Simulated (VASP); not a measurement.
# Cs2TlInF6 (Fm-3m) in VASP: single point with PBEsol

Aim: the single point of Cs2TlInF6 with PBEsol.

All numbers are computed with VASP 6.6.1; they aren't measurements. Logs are shortened: lines on timing, memory, paths and dates and some standing lists are left out, and cuts for length are marked.

**1. The cell of the first run**

Symmetry: Fm-3m, No. 225, cubic system. Conventional cell: a = 9.425 Å, b = 9.425 Å, c = 9.425 Å, α = 90.00°, β = 90.00°, γ = 90.00°. Cs (site symmetry -43m) has 12 F at 3.34 Å and 4 Tl at 4.08 Å and 4 In at 4.08 Å within 4.4 Å. Tl (site symmetry m-3m) has 6 F at 2.63 Å within 3.5 Å. In (site symmetry m-3m) has 6 F at 2.09 Å within 2.8 Å. F (site symmetry 4mm) has 1 In at 2.09 Å and 1 Tl at 2.63 Å within 2.8 Å.

**2. Single point, PBEsol**

The input, INCAR:

```
ALGO     = Normal         # electronic algorithm
EDIFF    = 1E-7           # SCF threshold, eV
ENCUT    = 520            # plane-wave cutoff, eV
GGA      = PS             # functional
ISIF     = 2              # what is computed and relaxed
ISMEAR   = 0              # smearing method
LASPH    = True           # aspherical terms in the spheres
LCHARG   = False          # write CHGCAR
LREAL    = False          # projectors in reciprocal space
LWAVE    = False          # write WAVECAR
NBANDS   = 54             # bands
NELM     = 60             # most SCF steps
PREC     = Accurate       # precision mode
SIGMA    = 0.05           # smearing width, eV
```

The input, KPOINTS:

```
k-points
0
Gamma
  4 4 4
```

The input, POSCAR:

```
Cs2TlInF6
1.0
    0.0000000000      4.7126951059      4.7126951059
    4.7126951059      0.0000000000      4.7126951059
    4.7126951059      4.7126951059      0.0000000000
Cs Tl In F
2 1 1 6
Direct
    0.7500000000      0.7500000000      0.7500000000
    0.2500000000      0.2500000000      0.2500000000
    0.0000000000      0.0000000000      0.0000000000
    0.5000000000      0.5000000000      0.5000000000
    0.7212853622      0.2787146378      0.2787146378
    0.2787146378      0.2787146378      0.7212853622
    0.2787146378      0.7212853622      0.7212853622
    0.2787146378      0.7212853622      0.2787146378
    0.7212853622      0.2787146378      0.7212853622
    0.7212853622      0.7212853622      0.2787146378
```

Potentials or basis: VASP PAW PBE potentials, release 64 (Cs_sv, Tl_d, In_d, F).

Started as:

```
> cat potpaw_PBE.64/Cs_sv/POTCAR potpaw_PBE.64/Tl_d/POTCAR potpaw_PBE.64/In_d/POTCAR potpaw_PBE.64/F/POTCAR > POTCAR
> mpirun -np 1 vasp_std > vasp.out
```

OUTCAR:

```text
EDIFF = 1E-7
   ENCUT = 520
   GGA = PS
   ISIF = 2
   ISMEAR = 0
   LASPH = True
   LREAL = False
   NELM = 60
   PREC = Accurate

 ion  position               nearest neighbor table
   1  0.750  0.750  0.750-
   2  0.250  0.250  0.250-
   3  0.000  0.000  0.000-   5 2.63   6 2.63   7 2.63   8 2.63   9 2.63  10 2.63
   4  0.500  0.500  0.500-   5 2.09   6 2.09   7 2.09   8 2.09   9 2.09  10 2.09
   5  0.721  0.279  0.279-   4 2.09   3 2.63
   6  0.279  0.279  0.721-   4 2.09   3 2.63
   7  0.279  0.721  0.721-   4 2.09   3 2.63
   8  0.279  0.721  0.279-   4 2.09   3 2.63
   9  0.721  0.279  0.721-   4 2.09   3 2.63
  10  0.721  0.721  0.279-   4 2.09   3 2.63

  LATTYP: Found a face centered cubic cell.
 ALAT       =     9.4253902118

  Lattice vectors:

 A1 = (   0.0000000000,   4.7126951059,   4.7126951059)
 A2 = (   4.7126951059,   0.0000000000,   4.7126951059)
 A3 = (   4.7126951059,   4.7126951059,   0.0000000000)

Analysis of symmetry for initial positions (statically):
=====================================================================
 Subroutine PRICEL returns:
 Original cell was already a primitive cell.

 Routine SETGRP: Setting up the symmetry group for a
 face centered cubic supercell.

 Subroutine GETGRP returns: Found 48 space group operations
 (whereof 48 operations were pure point group operations)
 out of a pool of 48 trial point group operations.

The static configuration has the point symmetry O_h .

Analysis of symmetry for dynamics (positions and initial velocities):
=====================================================================
 Subroutine PRICEL returns:
 Original cell was already a primitive cell.

 Routine SETGRP: Setting up the symmetry group for a
 face centered cubic supercell.

 Subroutine GETGRP returns: Found 48 space group operations
 (whereof 48 operations were pure point group operations)
 out of a pool of 48 trial point group operations.

The dynamic configuration has the point symmetry O_h .

 Subroutine INISYM returns: Found 48 space group operations
 (whereof 48 operations are pure point group operations),
 and found     1 'primitive' translations

----------------------------------------------------------------------------------------

                                     Primitive cell

  volume of cell :     209.3332

  direct lattice vectors                    reciprocal lattice vectors
     0.000000000  4.712695106  4.712695106    -0.106096403  0.106096403  0.106096403
     4.712695106  0.000000000  4.712695106     0.106096403 -0.106096403  0.106096403
     4.712695106  4.712695106  0.000000000     0.106096403  0.106096403 -0.106096403

  length of vectors
     6.664757334  6.664757334  6.664757334     0.183764361  0.183764361  0.183764361

  position of ions in fractional coordinates (direct lattice)
     0.750000000  0.750000000  0.750000000
     0.250000000  0.250000000  0.250000000
     0.000000000  0.000000000  0.000000000
     0.500000000  0.500000000  0.500000000
     0.721285362  0.278714638  0.278714638
     0.278714638  0.278714638  0.721285362
     0.278714638  0.721285362  0.721285362
     0.278714638  0.721285362  0.278714638
     0.721285362  0.278714638  0.721285362
     0.721285362  0.721285362  0.278714638

  ion indices of the primitive-cell ions
   primitive index   ion index
                 1           1
                 2           2
                 3           3
                 4           4
                 5           5
                 6           6
                 7           7
                 8           8
                 9           9
                10          10

----------------------------------------------------------------------------------------

 KPOINTS: k-points

Automatic generation of k-mesh.
 Grid dimensions read from file:
 generate k-points for:    4    4    4

 Generating k-lattice:

  Cartesian coordinates                     Fractional coordinates (reciprocal lattice)
    -0.026524101  0.026524101  0.026524101     0.250000000  0.000000000  0.000000000
     0.026524101 -0.026524101  0.026524101     0.000000000  0.250000000  0.000000000
     0.026524101  0.026524101 -0.026524101     0.000000000  0.000000000  0.250000000

  Length of vectors
     0.045941090  0.045941090  0.045941090

  Shift w.r.t. Gamma in fractional coordinates (k-lattice)
     0.000000000  0.000000000  0.000000000

 Subroutine IBZKPT returns following result:
 ===========================================

 Found      8 irreducible k-points:

 Following reciprocal coordinates:
            Coordinates               Weight
  0.000000  0.000000  0.000000      1.000000
  0.250000  0.000000  0.000000      8.000000
  0.500000  0.000000  0.000000      4.000000
  0.250000  0.250000  0.000000      6.000000
  0.500000  0.250000  0.000000     24.000000
 -0.250000  0.250000  0.000000     12.000000
  0.500000  0.500000  0.000000      3.000000
 -0.250000  0.500000  0.250000      6.000000
   k-points           NKPTS =      8   k-points in BZ     NKDIM =      8   number of bands    NBANDS=     54
   number of dos      NEDOS =    301   number of ions     NIONS =     10
   total plane-waves  NPLWV = 125000
   dimension x,y,z NGX =    50 NGY =   50 NGZ =   50
   dimension x,y,z NGXF=   100 NGYF=  100 NGZF=  100
   ions per type =               2   1   1   6
   NGX,Y,Z   is equivalent  to a cutoff of  12.47, 12.47, 12.47 a.u.
   NGXF,Y,Z  is equivalent  to a cutoff of  24.94, 24.94, 24.94 a.u.
 SYSTEM =  unknown system
   PREC   = accura    normal or accurate (medium, high low for compatibility)
   ISTART =      0    job   : 0-new  1-cont  2-samecut
   ICHARG =      2    charge: 1-file 2-atom 10-const
   ISPIN  =      1    spin polarized calculation?
   LNONCOLLINEAR =      F non collinear calculations
   LSORBIT =      F    spin-orbit coupling
   LASPH  =      T    aspherical Exc in radial PAW
   ENCUT  =  520.0 eV  38.22 Ry    6.18 a.u.  12.39 12.39 12.39*2*pi/ulx,y,z
   NELM   =     60;   NELMIN=  2; NELMDL= -5     # of ELM steps
   EDIFF  = 0.1E-06   stopping-criterion for ELM
   LREAL  =      F    real-space projection
   EDIFFG = 0.1E-05   stopping-criterion for IOM
   NSW    =      0    number of steps for IOM
   IBRION =     -1    ionic relax: 0-MD 1-quasi-New 2-CG
   NFREE  =      0    steps in history (QN), initial steepest desc. (CG)
   ISIF   =      2    stress and relaxation
   ISYM   =      2    0-nonsym 1-usesym 2-fastsym
   POTIM  = 0.5000    time-step for ionic-motion
   TEBEG  =    0.0;   TEEND  =   0.0 temperature during run
   PSTRESS=    0.0 pullay stress
   NELECT =      86.0000    total number of electrons
   NUPDOWN=      -1.0000    fix difference up-down
   EMIN   =  10.00;   EMAX   =-10.00  energy-range for DOS
   EFERMI =   0.00;   METHOD = LEGACY
   ISMEAR =     0;   SIGMA  =   0.05  broadening in eV -4-tet -1-fermi 0-gaus
   EFERMI_NEDOS =   21; number of points for ismear=-14 and -15
   IALGO  =     38    algorithm
   IMIX   =      4    mixing-type and parameters
     AMIX     =   0.40;   BMIX     =  1.00
     AMIX_MAG =   1.60;   BMIX_MAG =  1.00
  volume/ion in A,a.u.               =      20.93       141.26
  Fermi-wavevector in a.u.,A,eV,Ry     =   1.217012  2.299820 20.151847  1.481119
  Thomas-Fermi vector in A             =   2.352347
   LORBIT       =      0    0 simple, 1 ext, 2 COOP (PROOUT), +10 PAW based schemes
   GGA     = PS    functional components
   LHFCALC =     F    Hartree Fock is set to
   AEXX    =    0.0000 exact exchange contribution
   IVDW    =     0    specifies the selected vdW correction
   LEPSILON=     F    determine dielectric tensor
   LRPA    =     F    only Hartree local field effects (RPA)
 non-spin polarized calculation
 Gauss-broadening in eV      SIGMA  =   0.05
  energy-cutoff  :      520.00
  volume of cell :      209.33
 maximum number of plane-waves:      5673
 NGX is ok and might be reduce to    50
   NGX = 25   NGY = 25   NGZ = 25

 number of electron      86.0000053 magnetization

 Free energy of the ion-electron system (eV)
  ---------------------------------------------------
  ext. energy  EPLUGINS =         0.00000000
  ---------------------------------------------------
  free energy    TOTEN  =       -44.39364032 eV

  energy without entropy =      -44.39364032  energy(sigma->0) =      -44.39364032

 E-fermi :   0.8657     XC(G=0):  -9.0438

 val. band max:        0.6035823673   @ k =   0.5000   0.5000   0.0000
 cond. band min:       4.4484001791   @ k =   0.5000   0.0000   0.0000
 fundamental gap:      3.8448178118
 Fermi energy:         0.8657455106

 k-point     1 :       0.0000    0.0000    0.0000
  band No.  band energies     occupation
      1     -20.9130      2.00000
      2     -20.6159      2.00000
      3     -20.6159      2.00000
      4     -20.5608      2.00000
      5     -20.5608      2.00000
      6     -20.5608      2.00000
[... 46 lines left out ...]
     53       9.1427      0.00000
     54       9.7847      0.00000

 k-point     2 :       0.2500    0.0000    0.0000
  band No.  band energies     occupation
      1     -20.8892      2.00000
      2     -20.6175      2.00000
      3     -20.6175      2.00000
      4     -20.5797      2.00000
      5     -20.5594      2.00000
      6     -20.5594      2.00000
[... 46 lines left out ...]
     53       8.8262      0.00000
     54       9.6177      0.00000

 k-point     3 :       0.5000    0.0000    0.0000
  band No.  band energies     occupation
      1     -20.8618      2.00000
      2     -20.6190      2.00000
      3     -20.6190      2.00000
      4     -20.6026      2.00000
      5     -20.5579      2.00000
      6     -20.5579      2.00000
[... 46 lines left out ...]
     53       8.5406      0.00000
     54       8.5406      0.00000

 k-point     4 :       0.2500    0.2500    0.0000
  band No.  band energies     occupation
      1     -20.8830      2.00000
      2     -20.6258      2.00000
      3     -20.6150      2.00000
      4     -20.5731      2.00000
      5     -20.5620      2.00000
      6     -20.5620      2.00000
[... 46 lines left out ...]
     53       8.6369      0.00000
     54       9.3267      0.00000

 k-point     5 :       0.5000    0.2500    0.0000
  band No.  band energies     occupation
      1     -20.8575      2.00000
      2     -20.6345      2.00000
      3     -20.6168      2.00000
      4     -20.5823      2.00000
      5     -20.5645      2.00000
      6     -20.5605      2.00000
[... 46 lines left out ...]
     53       9.1012      0.00000
     54       9.3051      0.00000

 k-point     6 :      -0.2500    0.2500    0.0000
  band No.  band energies     occupation
      1     -20.8647      2.00000
      2     -20.6272      2.00000
      3     -20.6192      2.00000
      4     -20.5828      2.00000
      5     -20.5662      2.00000
      6     -20.5579      2.00000
[... 46 lines left out ...]
     53       8.8193      0.00000
     54       8.8971      0.00000

 k-point     7 :       0.5000    0.5000    0.0000
  band No.  band energies     occupation
      1     -20.8529      2.00000
      2     -20.6425      2.00000
      3     -20.6145      2.00000
      4     -20.5780      2.00000
      5     -20.5634      2.00000
      6     -20.5634      2.00000
[... 46 lines left out ...]
     53       9.0565      0.00000
     54       9.0675      0.00000

 k-point     8 :      -0.2500    0.5000    0.2500
  band No.  band energies     occupation
      1     -20.8501      2.00000
      2     -20.6398      2.00000
      3     -20.6172      2.00000
      4     -20.5704      2.00000
      5     -20.5704      2.00000
      6     -20.5660      2.00000
[... 46 lines left out ...]
     53       8.9999      0.00000
     54       9.4372      0.00000

------------------------ aborting loop because EDIFF is reached ----------------------------------------

  FORCE on cell =-STRESS in cart. coord.  units (eV):
  Direction    XX          YY          ZZ          XY          YZ          ZX
  --------------------------------------------------------------------------------------
  -------------------------------------------------------------------------------------
  Total       -0.0043201     -0.0043201     -0.0043201      0.0000000      0.0000000     -0.0000000
  in kB       -0.0330652     -0.0330652     -0.0330652      0.0000000      0.0000000     -0.0000000
  external PRESSURE =      -0.0330652 kB  Pullay stress =       0.0000000 kB

 VOLUME and BASIS-vectors are now :
 -----------------------------------------------------------------------------
  energy-cutoff  :      520.00
  volume of cell :      209.33
      direct lattice vectors                 reciprocal lattice vectors
     0.000000000  4.712695106  4.712695106    -0.106096403  0.106096403  0.106096403
     4.712695106  0.000000000  4.712695106     0.106096403 -0.106096403  0.106096403
     4.712695106  4.712695106  0.000000000     0.106096403  0.106096403 -0.106096403

 POSITION                                       TOTAL-FORCE (eV/Angst)
 -----------------------------------------------------------------------------------
      7.06904      7.06904      7.06904         0.000000      0.000000      0.000000
      2.35635      2.35635      2.35635        -0.000000     -0.000000      0.000000
      0.00000      0.00000      0.00000         0.000000      0.000000      0.000000
      4.71270      4.71270      4.71270         0.000000      0.000000      0.000000
      2.62699      4.71270      4.71270        -0.068346      0.000000      0.000000
      4.71270      4.71270      2.62699         0.000000      0.000000     -0.068346
      6.79840      4.71270      4.71270         0.068346      0.000000      0.000000
      4.71270      2.62699      4.71270         0.000000     -0.068346      0.000000
      4.71270      6.79840      4.71270         0.000000      0.068346      0.000000
      4.71270      4.71270      6.79840         0.000000      0.000000      0.068346
 -----------------------------------------------------------------------------------
    total drift:                                0.000000      0.000000      0.000000

  FREE ENERGIE OF THE ION-ELECTRON SYSTEM (eV)
  ---------------------------------------------------
  free  energy   TOTEN  =       -44.3936403193 eV

  energy  without entropy=      -44.3936403193  energy(sigma->0) =      -44.39364032
```

It took 5 min on 1 thread of Oxide Virtual Turin-like, shared host; peak memory 0.36 GiB.

What came out:

```yaml
Free_energy: -44.3936 eV
Pressure: 0.0 GPa
Largest_force: 0.068 eV/Å
Band_gap_on_the_k_mesh: 3.84 eV (least direct gap 4.43 eV)
```

Forces in eV/Å, atoms in the order of the input:
```
Cs   0.000  0.000  0.000
Cs   0.000  0.000  0.000
Tl   0.000  0.000  0.000
In   0.000  0.000  0.000
F   -0.068  0.000  0.000
F    0.000  0.000 -0.068
F    0.068  0.000  0.000
F    0.000 -0.068  0.000
F    0.000  0.068  0.000
F    0.000  0.000  0.068
```

Caveat: the PAW data sets were made with another functional, which shifts forces and pressure a little; spin-orbit coupling is left out, which moves the levels of the heavy elements.
